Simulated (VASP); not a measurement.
# ZnHg3 (Pm-3m) in VASP: notebook

Runs on ZnHg3. Level: PBEsol. Tasks: single point.

Everything below comes from runs of VASP 6.6.1. Logs are shortened: lines on timing, memory, paths and dates and some standing lists are left out, and cuts for length are marked.

**1. The cell of the first run**

The structure is cubic, space group Pm-3m (No. 221). The conventional cell has a = 4.593 Å, b = 4.593 Å, c = 4.593 Å, α = 90.00°, β = 90.00°, γ = 90.00°. Within 4.3 Å of Zn (site symmetry m-3m) lie 12 Hg at 3.25 Å. Within 4.3 Å of Hg (site symmetry 4/mmm) lie 4 Zn at 3.25 Å and 8 Hg at 3.25 Å.

**2. Single point, PBEsol**

The input, INCAR:

```
PREC = Accurate
ENCUT = 500
EDIFF = 1E-6
ISMEAR = -1
SIGMA = 0.2
LREAL = F
LASPH = T
NELM = 120
ALGO = Normal
ISIF = 2
LWAVE = F
LCHARG = F
GGA = PS
NBANDS = 32
GGA_COMPAT = F
```

The input, KPOINTS:

```
regular mesh
0
Gamma
  5 5 5
```

The input, POSCAR:

```
ZnHg3
1.0
    4.5934519536      0.0000000000      0.0000000000
    0.0000000000      4.5934519536      0.0000000000
    0.0000000000      0.0000000000      4.5934519536
Zn Hg
1 3
Direct
    0.5000000000      0.5000000000      0.5000000000
    0.5000000000      0.0000000000      0.0000000000
    0.0000000000      0.5000000000      0.0000000000
    0.0000000000      0.0000000000      0.5000000000
```

Potentials or basis: VASP PAW PBE potentials, release 64 (Zn, Hg).

The run is started by

```sh
$ cat potpaw_PBE.64/Zn/POTCAR potpaw_PBE.64/Hg/POTCAR > POTCAR
$ mpirun -np 1 vasp_std > vasp.out
```

OUTCAR:

```text
PREC = Accurate
   ENCUT = 500
   EDIFF = 1E-6
   ISMEAR = -1
   LREAL = F
   LASPH = T
   NELM = 120
   ISIF = 2
   GGA = PS

 ion  position               nearest neighbor table
   1  0.500  0.500  0.500-   2 3.25   3 3.25   4 3.25   2 3.25   3 3.25   2 3.25   4 3.25   2 3.25
                             3 3.25   4 3.25   3 3.25   4 3.25
   2  0.500  0.000  0.000-   1 3.25   3 3.25   4 3.25   1 3.25   4 3.25   1 3.25   3 3.25   1 3.25
                             3 3.25   4 3.25   4 3.25   3 3.25
   3  0.000  0.500  0.000-   1 3.25   2 3.25   4 3.25   1 3.25   4 3.25   2 3.25   4 3.25   4 3.25
                             1 3.25   2 3.25   1 3.25   2 3.25
   4  0.000  0.000  0.500-   1 3.25   2 3.25   3 3.25   2 3.25   3 3.25   1 3.25   3 3.25   3 3.25
                             1 3.25   2 3.25   2 3.25   1 3.25

  LATTYP: Found a simple cubic cell.
 ALAT       =     4.5934519536

  Lattice vectors:

 A1 = (   4.5934519536,   0.0000000000,   0.0000000000)
 A2 = (   0.0000000000,   4.5934519536,   0.0000000000)
 A3 = (   0.0000000000,   0.0000000000,   4.5934519536)

Analysis of symmetry for initial positions (statically):
=====================================================================
 Subroutine PRICEL returns:
 Original cell was already a primitive cell.

 Routine SETGRP: Setting up the symmetry group for a
 simple cubic supercell.

 Subroutine GETGRP returns: Found 48 space group operations
 (whereof 48 operations were pure point group operations)
 out of a pool of 48 trial point group operations.

The static configuration has the point symmetry O_h .

Analysis of symmetry for dynamics (positions and initial velocities):
=====================================================================
 Subroutine PRICEL returns:
 Original cell was already a primitive cell.

 Routine SETGRP: Setting up the symmetry group for a
 simple cubic supercell.

 Subroutine GETGRP returns: Found 48 space group operations
 (whereof 48 operations were pure point group operations)
 out of a pool of 48 trial point group operations.

The dynamic configuration has the point symmetry O_h .

 Subroutine INISYM returns: Found 48 space group operations
 (whereof 48 operations are pure point group operations),
 and found     1 'primitive' translations

----------------------------------------------------------------------------------------

                                     Primitive cell

  volume of cell :      96.9209

  direct lattice vectors                    reciprocal lattice vectors
     4.593451954  0.000000000  0.000000000     0.217701199  0.000000000  0.000000000
     0.000000000  4.593451954  0.000000000     0.000000000  0.217701199  0.000000000
     0.000000000  0.000000000  4.593451954     0.000000000  0.000000000  0.217701199

  length of vectors
     4.593451954  4.593451954  4.593451954     0.217701199  0.217701199  0.217701199

  position of ions in fractional coordinates (direct lattice)
     0.500000000  0.500000000  0.500000000
     0.500000000  0.000000000  0.000000000
     0.000000000  0.500000000  0.000000000
     0.000000000  0.000000000  0.500000000

  ion indices of the primitive-cell ions
   primitive index   ion index
                 1           1
                 2           2
                 3           3
                 4           4

----------------------------------------------------------------------------------------

 KPOINTS: regular mesh

Automatic generation of k-mesh.
 Grid dimensions read from file:
 generate k-points for:    5    5    5

 Generating k-lattice:

  Cartesian coordinates                     Fractional coordinates (reciprocal lattice)
     0.043540240  0.000000000  0.000000000     0.200000000  0.000000000  0.000000000
     0.000000000  0.043540240  0.000000000     0.000000000  0.200000000  0.000000000
     0.000000000  0.000000000  0.043540240     0.000000000  0.000000000  0.200000000

  Length of vectors
     0.043540240  0.043540240  0.043540240

  Shift w.r.t. Gamma in fractional coordinates (k-lattice)
     0.000000000  0.000000000  0.000000000

 Subroutine IBZKPT returns following result:
 ===========================================

 Found     10 irreducible k-points:

 Following reciprocal coordinates:
            Coordinates               Weight
  0.000000  0.000000  0.000000      1.000000
  0.200000  0.000000  0.000000      6.000000
  0.400000  0.000000  0.000000      6.000000
  0.200000  0.200000  0.000000     12.000000
  0.400000  0.200000  0.000000     24.000000
  0.400000  0.400000  0.000000     12.000000
  0.200000  0.200000  0.200000      8.000000
  0.400000  0.200000  0.200000     24.000000
  0.400000  0.400000  0.200000     24.000000
  0.400000  0.400000  0.400000      8.000000
   k-points           NKPTS =     10   k-points in BZ     NKDIM =     10   number of bands    NBANDS=     32
   number of dos      NEDOS =    301   number of ions     NIONS =      4
   total plane-waves  NPLWV =  46656
   dimension x,y,z NGX =    36 NGY =   36 NGZ =   36
   dimension x,y,z NGXF=    72 NGYF=   72 NGZF=   72
   ions per type =               1   3
   NGX,Y,Z   is equivalent  to a cutoff of  13.03, 13.03, 13.03 a.u.
   NGXF,Y,Z  is equivalent  to a cutoff of  26.06, 26.06, 26.06 a.u.
 SYSTEM =  unknown system
   PREC   = accura    normal or accurate (medium, high low for compatibility)
   ISTART =      0    job   : 0-new  1-cont  2-samecut
   ICHARG =      2    charge: 1-file 2-atom 10-const
   ISPIN  =      1    spin polarized calculation?
   LNONCOLLINEAR =      F non collinear calculations
   LSORBIT =      F    spin-orbit coupling
   LASPH  =      T    aspherical Exc in radial PAW
   ENCUT  =  500.0 eV  36.75 Ry    6.06 a.u.   8.37  8.37  8.37*2*pi/ulx,y,z
   NELM   =    120;   NELMIN=  2; NELMDL= -5     # of ELM steps
   EDIFF  = 0.1E-05   stopping-criterion for ELM
   LREAL  =      F    real-space projection
   EDIFFG = 0.1E-04   stopping-criterion for IOM
   NSW    =      0    number of steps for IOM
   IBRION =     -1    ionic relax: 0-MD 1-quasi-New 2-CG
   NFREE  =      0    steps in history (QN), initial steepest desc. (CG)
   ISIF   =      2    stress and relaxation
   ISYM   =      2    0-nonsym 1-usesym 2-fastsym
   POTIM  = 0.5000    time-step for ionic-motion
   TEBEG  =    0.0;   TEEND  =   0.0 temperature during run
   PSTRESS=    0.0 pullay stress
   NELECT =      48.0000    total number of electrons
   NUPDOWN=      -1.0000    fix difference up-down
   EMIN   =  10.00;   EMAX   =-10.00  energy-range for DOS
   EFERMI =   0.00;   METHOD = LEGACY
   ISMEAR =    -1;   SIGMA  =   0.20  broadening in eV -4-tet -1-fermi 0-gaus
   EFERMI_NEDOS =   21; number of points for ismear=-14 and -15
   IALGO  =     38    algorithm
   IMIX   =      4    mixing-type and parameters
     AMIX     =   0.40;   BMIX     =  1.00
     AMIX_MAG =   1.60;   BMIX_MAG =  1.00
  volume/ion in A,a.u.               =      24.23       163.51
  Fermi-wavevector in a.u.,A,eV,Ry     =   1.295237  2.447644 22.825679  1.677640
  Thomas-Fermi vector in A             =   2.426770
   LORBIT       =      0    0 simple, 1 ext, 2 COOP (PROOUT), +10 PAW based schemes
   GGA     = PS    functional components
   LHFCALC =     F    Hartree Fock is set to
   AEXX    =    0.0000 exact exchange contribution
   IVDW    =     0    specifies the selected vdW correction
   LEPSILON=     F    determine dielectric tensor
   LRPA    =     F    only Hartree local field effects (RPA)
 non-spin polarized calculation
  energy-cutoff  :      500.00
  volume of cell :       96.92
 maximum number of plane-waves:      2517
 NGX is ok and might be reduce to    36
   NGX = 17   NGY = 17   NGZ = 17

 number of electron      47.9999998 magnetization

 Free energy of the ion-electron system (eV)
  ---------------------------------------------------
  ext. energy  EPLUGINS =         0.00000000
  ---------------------------------------------------
  free energy    TOTEN  =        -2.73767750 eV

  energy without entropy =       -2.54682065  energy(sigma->0) =       -2.64224907

 E-fermi :   1.8975     XC(G=0): -10.5563

 val. band max:        1.6897443336   @ k =   0.0000   0.0000   0.0000
 cond. band min:       1.9672551742   @ k =   0.0000   0.0000   0.0000
 fundamental gap:      0.2775108407
 Fermi energy:         1.8974615612

 k-point     1 :       0.0000    0.0000    0.0000
  band No.  band energies     occupation
      1      -6.6953      2.00000
      2      -5.8305      2.00000
      3      -5.6858      2.00000
      4      -5.6858      2.00000
      5      -5.6858      2.00000
      6      -5.5844      2.00000
[... 24 lines left out ...]
     31       8.9375      0.00000
     32       8.9375      0.00000

 k-point     2 :       0.2000    0.0000    0.0000
  band No.  band energies     occupation
      1      -6.3819      2.00000
      2      -5.7035      2.00000
      3      -5.6319      2.00000
      4      -5.5734      2.00000
      5      -5.5734      2.00000
      6      -5.5176      2.00000
[... 24 lines left out ...]
     31       7.6019      0.00000
     32       9.0627      0.00000

 k-point     3 :       0.4000    0.0000    0.0000
  band No.  band energies     occupation
      1      -5.6876      2.00000
      2      -5.5100      2.00000
      3      -5.4333      2.00000
      4      -5.2987      2.00000
      5      -5.2567      2.00000
      6      -5.2567      2.00000
[... 24 lines left out ...]
     31       9.2102      0.00000
     32      10.3406      0.00000

 k-point     4 :       0.2000    0.2000    0.0000
  band No.  band energies     occupation
      1      -6.1048      2.00000
      2      -5.5967      2.00000
      3      -5.5527      2.00000
      4      -5.5052      2.00000
      5      -5.4978      2.00000
      6      -5.4222      2.00000
[... 164 lines left out ...]
     31       9.2845      0.00000
     32       9.3435      0.00000

 k-point     9 :       0.4000    0.4000    0.2000
  band No.  band energies     occupation
      1      -5.6021      2.00000
      2      -5.4640      2.00000
      3      -5.4446      2.00000
      4      -5.4014      2.00000
      5      -5.0993      2.00000
      6      -5.0871      2.00000
[... 24 lines left out ...]
     31       9.7527      0.00000
     32      11.0625      0.00000

 k-point    10 :       0.4000    0.4000    0.4000
  band No.  band energies     occupation
      1      -5.7365      2.00000
      2      -5.6791      2.00000
      3      -5.6337      2.00000
      4      -5.6337      2.00000
      5      -5.0596      2.00000
      6      -5.0596      2.00000
[... 24 lines left out ...]
     31      11.8281      0.00000
     32      12.6692      0.00000

------------------------ aborting loop because EDIFF is reached ----------------------------------------

  FORCE on cell =-STRESS in cart. coord.  units (eV):
  Direction    XX          YY          ZZ          XY          YZ          ZX
  --------------------------------------------------------------------------------------
  -------------------------------------------------------------------------------------
  Total       -2.5169376     -2.5169376     -2.5169376      0.0000000      0.0000000      0.0000000
  in kB      -41.6069135    -41.6069135    -41.6069135      0.0000000      0.0000000      0.0000000
  external PRESSURE =     -41.6069135 kB  Pullay stress =       0.0000000 kB

 VOLUME and BASIS-vectors are now :
 -----------------------------------------------------------------------------
  energy-cutoff  :      500.00
  volume of cell :       96.92
      direct lattice vectors                 reciprocal lattice vectors
     4.593451954  0.000000000  0.000000000     0.217701199  0.000000000  0.000000000
     0.000000000  4.593451954  0.000000000     0.000000000  0.217701199  0.000000000
     0.000000000  0.000000000  4.593451954     0.000000000  0.000000000  0.217701199

 POSITION                                       TOTAL-FORCE (eV/Angst)
 -----------------------------------------------------------------------------------
      2.29673      2.29673      2.29673         0.000000      0.000000      0.000000
      2.29673      0.00000      0.00000         0.000000      0.000000      0.000000
      0.00000      2.29673      0.00000         0.000000      0.000000      0.000000
      0.00000      0.00000      2.29673         0.000000      0.000000      0.000000
 -----------------------------------------------------------------------------------
    total drift:                                0.000000      0.000000      0.000000

  FREE ENERGIE OF THE ION-ELECTRON SYSTEM (eV)
  ---------------------------------------------------
  free  energy   TOTEN  =        -2.7376775009 eV

  energy  without entropy=       -2.5468206472  energy(sigma->0) =       -2.64224907
```

It took 29 s on 1 thread of Intel Xeon 8481C, shared host; peak memory 0.22 GiB.

Results:

| Property | Result |
| --- | --- |
| Free energy | -2.7377 eV |
| Pressure | -4.2 GPa |
| Band gap on the k mesh | zero (bands 24 and 25 overlap by 1.01 eV) |

Caveat: the cell stands under tension; the PAW data sets were made with another functional, which shifts forces and pressure a little; spin-orbit coupling is left out, which moves the levels of the heavy elements.

**3. Single point, PBEsol**

This run uses another cell than the first one, of 23.28 Å³/atom.

The input, INCAR:

```
SYSTEM = ZnHg3
  PREC = Accurate
  ENCUT = 500
  EDIFF = 1E-6
  ISMEAR = -1
  SIGMA = 0.2
  LREAL = .False.
  LASPH = .True.
  NELM = 120
  ALGO = Normal
  ISIF = 2
  LWAVE = .False.
  LCHARG = .True.
  GGA = PS
  LELF = .True.
  LVHAR = .True.
  NBANDS = 32
  GGA_COMPAT = .False.
```

The input, KPOINTS:

```
Automatic mesh
0
Gamma
  5 5 5
  0 0 0
```

The input, POSCAR:

```
ZnHg3
1.0
    4.5326043658      0.0000000000      0.0000000000
    0.0000000000      4.5326043658      0.0000000000
    0.0000000000      0.0000000000      4.5326043658
Zn Hg
1 3
Direct
    0.5000000000      0.5000000000      0.5000000000
    0.5000000000      0.0000000000      0.0000000000
    0.0000000000      0.5000000000      0.0000000000
    0.0000000000      0.0000000000      0.5000000000
```

Potentials or basis: VASP PAW PBE potentials, release 64 (Zn, Hg).

The run is started by

```sh
$ cat potpaw_PBE.64/Zn/POTCAR potpaw_PBE.64/Hg/POTCAR > POTCAR
$ mpirun -np 1 vasp_std > vasp.out
```

Wall time 55 s (1 thread of Intel Xeon 8481C, shared host); peak memory 0.21 GiB.

It converged, with:

| Quantity | Value |
| --- | --- |
| Free energy | -2.8281 eV |
| Pressure | -3.6 GPa |
| Band gap on the k mesh | zero (bands 24 and 25 overlap by 1.18 eV) |

Levels at points of the mesh, in eV from the Fermi level:
```tsv
k point	band 21	band 22	band 23	band 24	band 25	band 26	band 27	band 28
(0.00, 0.00, 0.00)	-5.75	-0.36	-0.36	-0.36	0.18	0.18	0.76	6.36
```

Caveat: the cell stands under tension; the PAW data sets were made with another functional, which shifts forces and pressure a little; spin-orbit coupling is left out, which moves the levels of the heavy elements.

[end of part 1 of 2]

The gap in the log of VASP goes by the Fermi energy; the results here count the filled bands.